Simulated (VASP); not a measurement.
# RuBr6 (a cell with a defect) in VASP: a series of runs

The runs below take RuBr6 (a cell with a defect) through single point, with PBE.

All numbers are computed with VASP 6.6.1; they aren't measurements. Logs are shortened: lines on timing, memory, paths and dates and some standing lists are left out, and cuts for length are marked.

## 1. The structure

The cell holds a defect, 7 atoms: a = 6.514 Å, b = 6.514 Å, c = 5.884 Å, α = 90.00°, β = 90.00°, γ = 120.00°.

## 2. Single point, PBE

The input, INCAR:

```
SYSTEM = RuBr6
ALGO     = Fast           ! electronic algorithm
EDIFF    = 1E-6           ! SCF threshold, eV
ENCUT    = 520            ! plane-wave cutoff, eV
GGA      = PE             ! functional
ISIF     = 2              ! what is computed and relaxed
ISMEAR   = -1             ! smearing method
LASPH    = .True.         ! aspherical terms in the spheres
LCHARG   = .False.        ! write CHGCAR
LREAL    = .False.        ! projectors in reciprocal space
LWAVE    = .False.        ! write WAVECAR
NBANDS   = 37             ! bands
NELM     = 80             ! most SCF steps
PREC     = Accurate       ! precision mode
SIGMA    = 0.1            ! smearing width, eV
```

The input, KPOINTS:

```
k-points
0
Gamma
  3 3 3
  0 0 0
```

The input, POSCAR:

```
RuBr6
1.0
    6.5136735600     -0.0000002900      0.0000000000
   -3.2568365300      5.6410069200      0.0000000000
    0.0000000000      0.0000000000      5.8844340000
Ru Br
1 6
Direct
   -0.0726856250     -0.0293546921      0.9112404014
    0.4328567983      0.2883515565      0.3673163808
   -0.0430623316      0.3049987373      0.7015072308
    0.7113038083      0.0106780947      0.2032788540
    0.6378879259      0.6663456078      0.6871474810
    0.0450836762      0.7321123820      0.2242985477
    0.2849799304      0.0143495805      0.7870736591
```

Potentials or basis: VASP PAW PBE potentials, release 64 (Ru_pv, Br).

Command:

```sh
cat potpaw_PBE.64/Ru_pv/POTCAR potpaw_PBE.64/Br/POTCAR > POTCAR
mpirun -np 1 vasp_std > vasp.out
```

OUTCAR:

```text
SYSTEM = RuBr6
   EDIFF = 1E-6
   ENCUT = 520
   GGA = PE
   ISIF = 2
   ISMEAR = -1
   LASPH = .True.
   LREAL = .False.
   NELM = 80
   PREC = Accurate

 ion  position               nearest neighbor table
   1  0.927  0.971  0.911-   4 2.32   7 2.32   5 2.34   3 2.43   6 2.75
   2  0.433  0.288  0.367-
   3  0.957  0.305  0.702-   1 2.43
   4  0.711  0.011  0.203-   1 2.32
   5  0.638  0.666  0.687-   1 2.34
   6  0.045  0.732  0.224-   1 2.75
   7  0.285  0.014  0.787-   1 2.32

  LATTYP: Found a hexagonal cell.
 ALAT       =     6.5136735600
 C/A-ratio  =     0.9033971300

  Lattice vectors:

 A1 = (   6.5136735600,  -0.0000002900,   0.0000000000)
 A2 = (  -3.2568365300,   5.6410069200,   0.0000000000)
 A3 = (   0.0000000000,   0.0000000000,   5.8844340000)

Analysis of symmetry for initial positions (statically):
=====================================================================
 Subroutine PRICEL returns:
 Original cell was already a primitive cell.

 Routine SETGRP: Setting up the symmetry group for a
 hexagonal supercell.

 Subroutine GETGRP returns: Found  1 space group operations
 (whereof  1 operations were pure point group operations)
 out of a pool of 24 trial point group operations.

The static configuration has the point symmetry C_1 .

Analysis of symmetry for dynamics (positions and initial velocities):
=====================================================================
 Subroutine PRICEL returns:
 Original cell was already a primitive cell.

 Routine SETGRP: Setting up the symmetry group for a
 hexagonal supercell.

 Subroutine GETGRP returns: Found  1 space group operations
 (whereof  1 operations were pure point group operations)
 out of a pool of 24 trial point group operations.

The dynamic configuration has the point symmetry C_1 .

 Subroutine INISYM returns: Found  1 space group operations
 (whereof  1 operations are pure point group operations),
 and found     1 'primitive' translations

----------------------------------------------------------------------------------------

                                     Primitive cell

[... 87 lines left out ...]
   ENCUT  =  520.0 eV  38.22 Ry    6.18 a.u.  12.11 12.11 10.94*2*pi/ulx,y,z
   NELM   =     80;   NELMIN=  2; NELMDL= -5     # of ELM steps
   EDIFF  = 0.1E-05   stopping-criterion for ELM
   LREAL  =      F    real-space projection
   EDIFFG = 0.1E-04   stopping-criterion for IOM
   NSW    =      0    number of steps for IOM
   IBRION =     -1    ionic relax: 0-MD 1-quasi-New 2-CG
   NFREE  =      0    steps in history (QN), initial steepest desc. (CG)
   ISIF   =      2    stress and relaxation
   ISYM   =      2    0-nonsym 1-usesym 2-fastsym
   POTIM  = 0.5000    time-step for ionic-motion
   TEBEG  =    0.0;   TEEND  =   0.0 temperature during run
   PSTRESS=    0.0 pullay stress
   NELECT =      56.0000    total number of electrons
   NUPDOWN=      -1.0000    fix difference up-down
   EMIN   =  10.00;   EMAX   =-10.00  energy-range for DOS
   EFERMI =   0.00;   METHOD = LEGACY
   ISMEAR =    -1;   SIGMA  =   0.10  broadening in eV -4-tet -1-fermi 0-gaus
   EFERMI_NEDOS =   21; number of points for ismear=-14 and -15
   IALGO  =     68    algorithm
   IMIX   =      4    mixing-type and parameters
     AMIX     =   0.40;   BMIX     =  1.00
     AMIX_MAG =   1.60;   BMIX_MAG =  1.00
  volume/ion in A,a.u.               =      30.89       208.44
  Fermi-wavevector in a.u.,A,eV,Ry     =   1.043538  1.972001 14.816367  1.088972
  Thomas-Fermi vector in A             =   2.178252
   LORBIT       =      0    0 simple, 1 ext, 2 COOP (PROOUT), +10 PAW based schemes
   GGA     = PE    functional components
   LHFCALC =     F    Hartree Fock is set to
   AEXX    =    0.0000 exact exchange contribution
   IVDW    =     0    specifies the selected vdW correction
   LEPSILON=     F    determine dielectric tensor
   LRPA    =     F    only Hartree local field effects (RPA)
 non-spin polarized calculation
 RMM-DIIS sequential band-by-band and
  energy-cutoff  :      520.00
  volume of cell :      216.22
 maximum number of plane-waves:      5838
   NGX = 25   NGY = 25   NGZ = 21

 number of electron      55.9999995 magnetization

 Free energy of the ion-electron system (eV)
  ---------------------------------------------------
  ext. energy  EPLUGINS =         0.00000000
  ---------------------------------------------------
  free energy    TOTEN  =       -18.77390993 eV

  energy without entropy =      -18.50879912  energy(sigma->0) =      -18.64135453

 E-fermi :   0.9660     XC(G=0):  -8.3290

 val. band max:        0.9643918534   @ k =   0.0000   0.0000   0.0000
 cond. band min:       0.9765695878   @ k =  -0.3333  -0.3333   0.3333
 fundamental gap:      0.0121777345
 Fermi energy:         0.9660300581

 k-point     1 :       0.0000    0.0000    0.0000
  band No.  band energies     occupation
      1     -42.4040      2.00000
      2     -42.2005      2.00000
      3     -42.0105      2.00000
      4     -14.5776      2.00000
      5     -13.9377      2.00000
      6     -13.6536      2.00000
[... 549 lines left out ...]
     36       8.5619      0.00000
     37       8.7599      0.00000

------------------------ aborting loop because EDIFF is reached ----------------------------------------

  FORCE on cell =-STRESS in cart. coord.  units (eV):
  Direction    XX          YY          ZZ          XY          YZ          ZX
  --------------------------------------------------------------------------------------
  -------------------------------------------------------------------------------------
  Total        1.7147643      1.0666561      2.1977890      0.9455168      1.4095157     -2.4421789
  in kB       12.7065517      7.9040139     16.2858065      7.0063612     10.4446329    -18.0967570
  external PRESSURE =      12.2987907 kB  Pullay stress =       0.0000000 kB

 VOLUME and BASIS-vectors are now :
 -----------------------------------------------------------------------------
  energy-cutoff  :      520.00
  volume of cell :      216.22
      direct lattice vectors                 reciprocal lattice vectors
     6.513673560 -0.000000290  0.000000000     0.153523203  0.088636653  0.000000000
    -3.256836530  5.641006920  0.000000000     0.000000008  0.177273320  0.000000000
     0.000000000  0.000000000  5.884434000     0.000000000  0.000000000  0.169939879

 POSITION                                       TOTAL-FORCE (eV/Angst)
 -----------------------------------------------------------------------------------
      2.87899      5.47542      5.36213         0.260219     -0.060688      0.409103
      1.88037      1.62659      2.16145         0.024062      0.035971      0.020741
      5.23985      1.72050      4.12797         0.162574     -0.299451      0.182107
      4.59842      0.06023      1.19618        -0.217798      0.014285      0.211265
      1.98482      3.75886      4.04347         0.127458      0.175286      0.211817
     -2.09071      4.12985      1.31987        -0.593607      0.026391     -0.577734
      1.80953      0.08095      4.63148         0.237092      0.108207     -0.457299
 -----------------------------------------------------------------------------------
    total drift:                                0.000301      0.000513     -0.000114

  FREE ENERGIE OF THE ION-ELECTRON SYSTEM (eV)
  ---------------------------------------------------
  free  energy   TOTEN  =       -18.7739099300 eV

  energy  without entropy=      -18.5087991237  energy(sigma->0) =      -18.64135453
```

OSZICAR:

```text
N       E                     dE             d eps       ncg     rms          rms(c)
DAV:   1     0.397028470609E+03    0.39703E+03   -0.25832E+04  1164   0.131E+03
DAV:   2     0.119095134710E+02   -0.38512E+03   -0.37514E+03  1302   0.267E+02
DAV:   3    -0.208700768925E+02   -0.32780E+02   -0.32410E+02  1166   0.775E+01
DAV:   4    -0.214155814986E+02   -0.54550E+00   -0.54450E+00  1243   0.112E+01
DAV:   5    -0.214242128185E+02   -0.86313E-02   -0.86298E-02  1291   0.134E+00    0.196E+01
RMM:   6    -0.296714582592E+02   -0.82472E+01   -0.34383E+01  1145   0.254E+01    0.349E+01
RMM:   7    -0.194654681560E+02    0.10206E+02   -0.57691E+00  1038   0.127E+01    0.861E+00
RMM:   8    -0.188381021384E+02    0.62737E+00   -0.17646E+00  1060   0.501E+00    0.527E+00
RMM:   9    -0.187808580141E+02    0.57244E-01   -0.27437E-01  1171   0.261E+00    0.166E+00
RMM:  10    -0.187815862240E+02   -0.72821E-03   -0.52844E-02  1176   0.941E-01    0.882E-01
RMM:  11    -0.187742563747E+02    0.73298E-02   -0.97554E-03  1174   0.531E-01    0.273E-01
RMM:  12    -0.187738368273E+02    0.41955E-03   -0.25539E-03  1205   0.248E-01    0.864E-02
RMM:  13    -0.187738968363E+02   -0.60009E-04   -0.59131E-04  1223   0.111E-01    0.404E-02
RMM:  14    -0.187738998573E+02   -0.30210E-05   -0.12914E-04  1325   0.482E-02    0.334E-02
RMM:  15    -0.187739081446E+02   -0.82872E-05   -0.39301E-05  1341   0.267E-02    0.127E-02
RMM:  16    -0.187739094305E+02   -0.12860E-05   -0.12099E-05  1233   0.152E-02    0.717E-03
RMM:  17    -0.187739099300E+02   -0.49948E-06   -0.33853E-06   891   0.773E-03
   1 F= -.18773910E+02 E0= -.18641355E+02  d E =-.265111E+00
```

stdout:

```text
POSCAR found type information on POSCAR RuBr
 POSCAR found :  2 types and       7 ions
 scaLAPACK will be used
 LDA part: xc-table for (Slater+PW92), standard interpolation
 POSCAR, INCAR and KPOINTS ok, starting setup
 FFT: planning ... GRIDC
 FFT: planning ... GRID_SOFT
 FFT: planning ... GRID
 WAVECAR not read
 entering main loop
```

It took 4.1 min on 1 thread of Intel Xeon Platinum 8259CL at 2.50GHz (Skylake/Cascade Lake), shared host; peak memory 0.36 GiB.

Results:

- Free energy: -18.7739 eV
- Pressure: 1.2 GPa
- Largest force: 0.829 eV/Å
- Band gap on the k mesh: none (metal or under the smearing width)

Forces on the atoms (eV/Å):
```
Ru   0.260 -0.061  0.409
Br   0.024  0.036  0.021
Br   0.163 -0.299  0.182
Br  -0.218  0.014  0.211
Br   0.127  0.175  0.212
Br  -0.594  0.026 -0.578
Br   0.237  0.108 -0.457
```

Levels at points of the mesh, in eV from the Fermi level:
```tsv
k point	band 25	band 26	band 27	band 28	band 29	band 30	band 31	band 32
(0.00, 0.00, 0.00)	-0.99	-0.65	-0.34	0.00	0.12	0.63	1.31	1.80
```

Caveat: the k mesh is coarse (spacing up to 0.37 Å⁻¹), so the values aren't converged.

[end of part 1 of 2]
